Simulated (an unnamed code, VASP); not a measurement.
# AgNO3 in two plane-wave programs

Wanted: the spread between two codes on one cell, functional and k mesh. The cell is taken from a series of runs on this material, whose earlier steps may have relaxed, scaled, displaced or heated it; both programs get it as it stands.

Program: the unnamed code. Level of theory: plane waves, with VASP 6.6.1 beside it; LDA. Results are calculated unless marked as measured.

In doubt: one-shot GW on d or f shells is unsure, so the values of those runs are not to be relied on.

## Step 1: Set-up

It takes space group R3c (No. 161, trigonal). The conventional cell has a = 5.160 Å, b = 5.160 Å, c = 16.580 Å, α = 90.00°, β = 90.00°, γ = 120.00°. Ag has 6 O at 2.42 to 2.43 Å nearest. Nearest to N lie 3 O at 1.25 Å. Nearest to O lie 1 N at 1.25 Å and 2 Ag at 2.42 to 2.43 Å. Farther neighbours and most contacts between anions are not listed.

Structure file:

```cif
data_structure
_symmetry_space_group_name_H-M 'P 1'
_symmetry_Int_Tables_number 1
_cell_length_a 6.2785
_cell_length_b 6.2785
_cell_length_c 6.2785
_cell_angle_alpha 48.526
_cell_angle_beta 48.526
_cell_angle_gamma 48.526
_cell_volume 127.44
loop_
_atom_site_label
_atom_site_type_symbol
_atom_site_fract_x
_atom_site_fract_y
_atom_site_fract_z
_atom_site_occupancy
Ag1 Ag 0.97771 0.97771 0.97771 1
Ag2 Ag 0.47771 0.47771 0.47771 1
N3 N 0.22728 0.22728 0.22728 1
N4 N 0.72728 0.72728 0.72728 1
O5 O 0.47086 0.22639 0.98467 1
O6 O 0.98467 0.47086 0.22639 1
O7 O 0.22639 0.98467 0.47086 1
O8 O 0.48467 0.72639 0.97086 1
O9 O 0.72639 0.97086 0.48467 1
O10 O 0.97086 0.48467 0.72639 1
```

## Step 2: unnamed code: G0W0 gap, LDA

The unnamed code runs on its default PAW (the set named soft_2) files.

Quasiparticle shifts depend on high empty states and on the cores, so they are the hardest test of two PAW sets.

input.yaml reads:

```yaml
crystal:
  lattice:
    - [2.58, 1.4895636945, 5.5266666667]
    - [-2.58, 1.4895636945, 5.5266666667]
    - [0.0, -2.979127389, 5.5266666667]
  atoms:
    - { symbol: Ag, position: [-0.022294173, -0.022294173, -0.022294173] }
    - { symbol: Ag, position: [0.477705827, 0.477705827, 0.477705827] }
    - { symbol: "N", position: [0.2272796886, 0.2272796886, 0.2272796886] }
    - { symbol: "N", position: [0.7272796886, 0.7272796886, 0.7272796886] }
    - { symbol: O, position: [0.470863764, 0.2263853071, -0.0153345867] }
    - { symbol: O, position: [-0.0153345867, 0.470863764, 0.2263853071] }
    - { symbol: O, position: [0.2263853071, -0.0153345867, 0.470863764] }
    - { symbol: O, position: [0.4846654133, 0.7263853071, 0.970863764] }
    - { symbol: O, position: [0.7263853071, 0.970863764, 0.4846654133] }
    - { symbol: O, position: [0.970863764, 0.4846654133, 0.7263853071] }
kpoints:
  mp_grid: { grid: [2, 2, 2] }
hamiltonian:
  xc: lda
scf:
  occupations: { method: fixed }
gw:
  n_empty_bands: 479
  ecut_chi: 140.0
  qp_bands: [v20, c4]
  screening: { model: contour_deformation }
```

Started as:

```
$ dft run input.yaml --threads 8 --pin off --max-ram 18432MiB --backend cpu --events-out ev --progress --plain --runs-dir out
```

Numbers of over 12 decimals in the logs are rounded to 6 here.

The program printed:

```text
Engine: dft, aarch64-unknown-linux-gnu
Pseudopotentials: kind: paw
Pseudopotential: Ag, paw, valence charge 19, recommended cutoff 420 eV (normal), Ag.paw
Pseudopotential: N, paw, valence charge 5, recommended cutoff 420 eV (normal), N.paw
Pseudopotential: O, paw, valence charge 6, recommended cutoff 420 eV (normal), O.paw
Functional definition: SPW92
  exchange = slater_x
  correlation = pw_c
Crystal: 10 atoms, lattice volume = 127.436 Å³
Basis set: ecut = 420 eV, 2503 PW (Γ)
Bands: 52, of which v1, the nominal top of the filled ones, is band 42 counted from 1 (41 counted from 0)
Symmetry: 6 space group operations
Space group: R3c (ITA 161), of the structure as read, at distance tolerance 5.0e-5 Å
k-points: 4 of 8
Non-local potential: Ag, projectors of the file, l = 0: 3, l = 1: 2, l = 2: 2, l = 3: 1
Non-local potential: N, projectors of the file, l = 0: 2, l = 1: 2, l = 2: 1
Non-local potential: O, projectors of the file, l = 0: 2, l = 1: 2, l = 2: 1
PAW form: soft (Blöchl's): semilocal exchange-correlation on the pseudo side does not see the compensation charge
PAW frozen core: Ag, regenerated for the run's functional, and the local potential with it (the file was generated under x = pbe(κ = 0.804, μ = 0.219515), c = pbe(β = 0.066725))
PAW frozen core: N, regenerated for the run's functional, and the local potential with it (the file was generated under x = pbe(κ = 0.804, μ = 0.219515), c = pbe(β = 0.066725))
PAW frozen core: O, regenerated for the run's functional, and the local potential with it (the file was generated under x = pbe(κ = 0.804, μ = 0.219515), c = pbe(β = 0.066725))
PAW one-centre angular grid: Ag, 590 points (default); XC on 64 Gauss nodes
PAW one-centre angular grid: N, 110 points (default); XC on 64 Gauss nodes
PAW one-centre angular grid: O, 110 points (default); XC on 64 Gauss nodes
Initial density: superposition of atomic densities (neutral atoms: chi_scale 0, normalization atom), corrected by the library's trained network
Initial wavefunctions: pseudopotential atomic-orbital guess
Functional: x = slater, c = lda
SCF iter   1: F=—  HF=-18982.805924 eV  |F-HF|=—  |Δ(HF+E_count)|=         —  Δρ=1.46e-2  dr2=2.18e-1  ethr=1.77e-3  ⟨swp⟩=4.8  Hψ=705  notcnv=0  defer=30
preconditioner: auto → Resta (q_TF=auto, 2.545 Å⁻¹)  ε∞=4.9  [insulator: Δε(μ)=1.513 eV  Ē_g=13.791 eV  n_scr=34 (ndim 8)  ℏωp=27.1 eV  f_vac=0.132  ε∞_Penn≈4.9]
SCF iter   2: F=—  HF=-18982.742657 eV  |F-HF|=—  |Δ(HF+E_count)|=   6.33e-2  Δρ=4.76e-3  dr2=2.32e-2  ethr=2.59e-4  ⟨swp⟩=2.0  Hψ=336  notcnv=0  defer=32
SCF iter   3: F=—  HF=-18982.736446 eV  |F-HF|=—  |Δ(HF+E_count)|=   6.21e-3  Δρ=2.01e-3  dr2=4.06e-3  ethr=2.76e-5  ⟨swp⟩=2.0  Hψ=330  notcnv=0  defer=32
SCF iter   4: F=—  HF=-18982.735480 eV  |F-HF|=—  |Δ(HF+E_count)|=   9.66e-4  Δρ=6.70e-4  dr2=4.18e-4  ethr=4.84e-6  ⟨swp⟩=2.5  Hψ=305  notcnv=0  defer=32
SCF iter   5: F=—  HF=-18982.735462 eV  |F-HF|=—  |Δ(HF+E_count)|=   1.81e-5  Δρ=2.06e-4  dr2=3.92e-5  ethr=4.98e-7  ⟨swp⟩=2.5  Hψ=314  notcnv=0  defer=22
SCF iter   6: F=—  HF=-18982.735468 eV  |F-HF|=—  |Δ(HF+E_count)|=   6.74e-6  Δρ=8.09e-5  dr2=5.40e-6  ethr=4.67e-8  ⟨swp⟩=2.5  Hψ=316  notcnv=0  defer=22
SCF iter   7: F=—  HF=-18982.735471 eV  |F-HF|=—  |Δ(HF+E_count)|=   2.68e-6  Δρ=1.37e-5  dr2=2.34e-7  ethr=6.42e-9  ⟨swp⟩=2.5  Hψ=329  notcnv=0  defer=22
SCF iter   8: F=-18982.735471 eV  HF=-18982.735471 eV  |F-HF|=1.24e-9  |Δ(HF+E_count)|=   1.31e-7  Δρ=3.06e-6  dr2=9.20e-9  ethr=1.19e-10  ⟨swp⟩=11.2  Hψ=723  notcnv=0
SCF 1 converged in 8 iterations: F = -18982.735471 eV  dr2 = 9.20e-9
  greatest PAW one-centre occupation: 1.002 electrons in one spin orbital (limit 2), on the Ag atom at site 1 (counted from 0), in its partial waves of l = 0
NSCF: frozen V_eff on 4 k-points
G₀W₀ screening: q 1/4
[... further progress lines ...]
NSCF: frozen V_eff on 1 k-points
NSCF: frozen V_eff on 1 k-points
[...]
SCF converged after 8 iterations
Free energy (F): -18982.735471 eV
Harris-Foulkes:  -18982.735471 eV  (|F-HF|=1.24e-9)
Internal energy: -18982.735471 eV  (E = F + TS)
E sigma→0 (E₀):  -18982.735471 eV
Fermi energy:    5.817249 eV
--- Per-component energies (eV) ---
  E_band       = -1017.338842
  E_kinetic    = 2356.962748
  E_local      = -9142.319588  (includes V_loc(G=0)·N_el)
  E_nonlocal   = 578.199709
  E_hartree    = 3723.657675
  E_xc         = -904.654592
  E_vxc        = -1158.882513  (∫ρ·V_xc dr)
  E_paw        = -8667.004611  (= ΣΔE_a)
  E_vpaw       = -1098.628734  (= ΣTr[D̂ρ^β])
  E_aug_tail   = 0.015425  (compensation charges beyond the density's cutoff)
  E_ewald      = -6929.783467
  E_core_change = 2.191232  (= ΣΔE_core)
  E_smearing   = -0.000000  (= −TS)
  E_closure    = -0.000000  (closes the sum)
  Σ components = -18982.735471   (vs F -18982.735471, Δ=0.00e0)
--- Band table (eV) ---
[...]
--- G₀W₀: contour deformation, 7 samples at zero and on the imaginary axis and 1 off it, 8 q-points, 479 empty bands' worth ---
  eigenvalues of the whole cell's RPA ε∞ on this k-mesh (on a slab, of 1 + 4πα/V) = 2.7955, 4.7289, 4.7289; static W/v taken at q = 0 is 0.238161
  bands read: the sum over 521 bands ends inside a degenerate multiplet in 2 slots, whose members it reads at an even weight; the widest, k=3: bands 521 to 524 (counted from 1) at 1/4 each
  `?` marks the rows in doubt; gw_qp.tsv's column doubts and the gw_qp event give each row's grounds
    ik  band        ε_KS         Σx   Σc(E_QP)       V_xc       Z   E_QP_lin       E_QP  E_QP is
     0    23      1.4654   -28.2324     5.7014   -21.7309  0.8821     0.5042     0.6652  root ?
     0    24      1.4654   -28.2324     5.7014   -21.7309  0.8821     0.5042     0.6652  root ?
     0    25      2.1363   -26.2048     5.3393   -20.2360  0.6417     1.4993     1.5068  root
     0    26      2.1363   -26.2048     5.3393   -20.2360  0.6417     1.4993     1.5068  root
     0    27      2.3190   -25.6569     4.8883   -20.0894  0.7197     1.6100     1.6398  root
     0    28      2.3190   -25.6569     4.8883   -20.0894  0.7197     1.6100     1.6398  root
     0    29      3.2258   -27.6688     5.4249   -21.4585  0.6813     2.3901     2.4404  root
     0    30      3.2989   -26.3692     4.8392   -20.9511  0.6738     2.6972     2.7200  root
     0    31      3.2989   -26.3692     4.8392   -20.9511  0.6738     2.6972     2.7200  root
     0    32      4.0266   -33.8271     5.5826   -27.3515  0.6647     3.1010     3.1337  root
     0    33      4.0478   -27.7393     5.4715   -21.4924  0.6162     3.3603     3.2724  root
     0    34      4.0756   -34.7592     5.6207   -28.1906  0.6805     3.0705     3.1277  root
     0    35      4.0756   -34.7592     5.6207   -28.1906  0.6805     3.0705     3.1277  root
     0    36      4.1350   -30.7180     4.8417   -25.0928  0.7239     3.2963     3.3514  root
     0    37      4.1825   -34.1364     5.5080   -27.7086  0.6852     3.2126     3.2626  root
     0    38      4.1825   -34.1364     5.5080   -27.7086  0.6852     3.2126     3.2626  root
     0    39      4.7504   -35.4321     5.6104   -28.9619  0.6792     3.8389     3.8906  root
     0    40      4.7504   -35.4321     5.6104   -28.9619  0.6792     3.8389     3.8906  root
     0    41      5.6349   -33.9275     4.9441   -28.2001  0.7131     4.8274     4.8516  root
     0    42      5.6349   -33.9275     4.9441   -28.2001  0.7131     4.8274     4.8516  root
     0    43      7.4189   -15.3794    -3.3560   -19.9266  0.7305     8.6616     8.6101  root
     0    44      8.0217    -8.6545    -4.4596   -14.0489  0.7887     8.9793     8.9564  root
     0    45      8.3818   -15.4369    -4.0114   -20.7699  0.6863     9.8124     9.7034  root ?
     0    46     12.1978    -7.1000    -4.8176   -12.8463  0.7676    13.1499    13.1266  root
     1    23      1.4925   -25.1306     5.2496   -19.2268  0.6586     0.8248     0.8383  root
     1    24      1.4925   -25.1306     5.2496   -19.2268  0.6586     0.8248     0.8383  root
     1    25      1.7792   -26.6044     5.4548   -20.4251  0.7011     1.0435     1.0547  root
[...]
1    43      8.2931   -15.6804    -3.8901   -20.8150  0.6946     9.6485     9.5376  root ?
     1    44      8.2931   -15.6804    -3.8901   -20.8150  0.6946     9.6485     9.5376  root ?
[...]
2    31      2.9316   -30.3596     6.0096   -23.7321  0.5864     2.2934     2.3137  root ?
[...]
2    43      7.9681   -14.5180    -3.9812   -19.8113  0.7073     9.3802     9.2801  root ?
[...]
3    39      5.2111   -34.3748     5.2076   -28.3396  0.7004     4.3496     4.3835  root
     3    40      5.2111   -34.3748     5.2076   -28.3396  0.7004     4.3496     4.3835  root
     3    41      5.2111   -34.3748     5.2076   -28.3396  0.7004     4.3496     4.3835  root
     3    42      5.2111   -34.3748     5.2076   -28.3396  0.7004     4.3496     4.3835  root
     3    43      7.4286   -13.5050    -3.7031   -18.3896  0.7409     8.6600     8.6102  root
     3    44      7.4286   -13.5050    -3.7031   -18.3896  0.7409     8.6600     8.6102  root
     3    45     10.1872   -11.2846    -4.7035   -17.2446  0.7729    11.4386    11.4436  root
     3    46     10.1872   -11.2846    -4.7035   -17.2446  0.7729    11.4386    11.4436  root
```

It took 41 s on 8 threads of Arm Neoverse V1, shared host; peak memory 1.9 GiB.

(Part 1 of 2 ends here.)

[Lines on the potential files, build, host, timing and source positions are cut from VASP's logs without a mark.]

[Logs are printed without paths, hosts, clocks, repeated set-up lines and the standing remarks that a program may print on its own settings, such as how far it seeks lower states.]

[Hosts, paths, dates, database ids (printed as entryN), source tags and the programs' standing remarks are cut or masked in the printed files.]

[VASP runs that did not converge can be left out without a line of their own.]
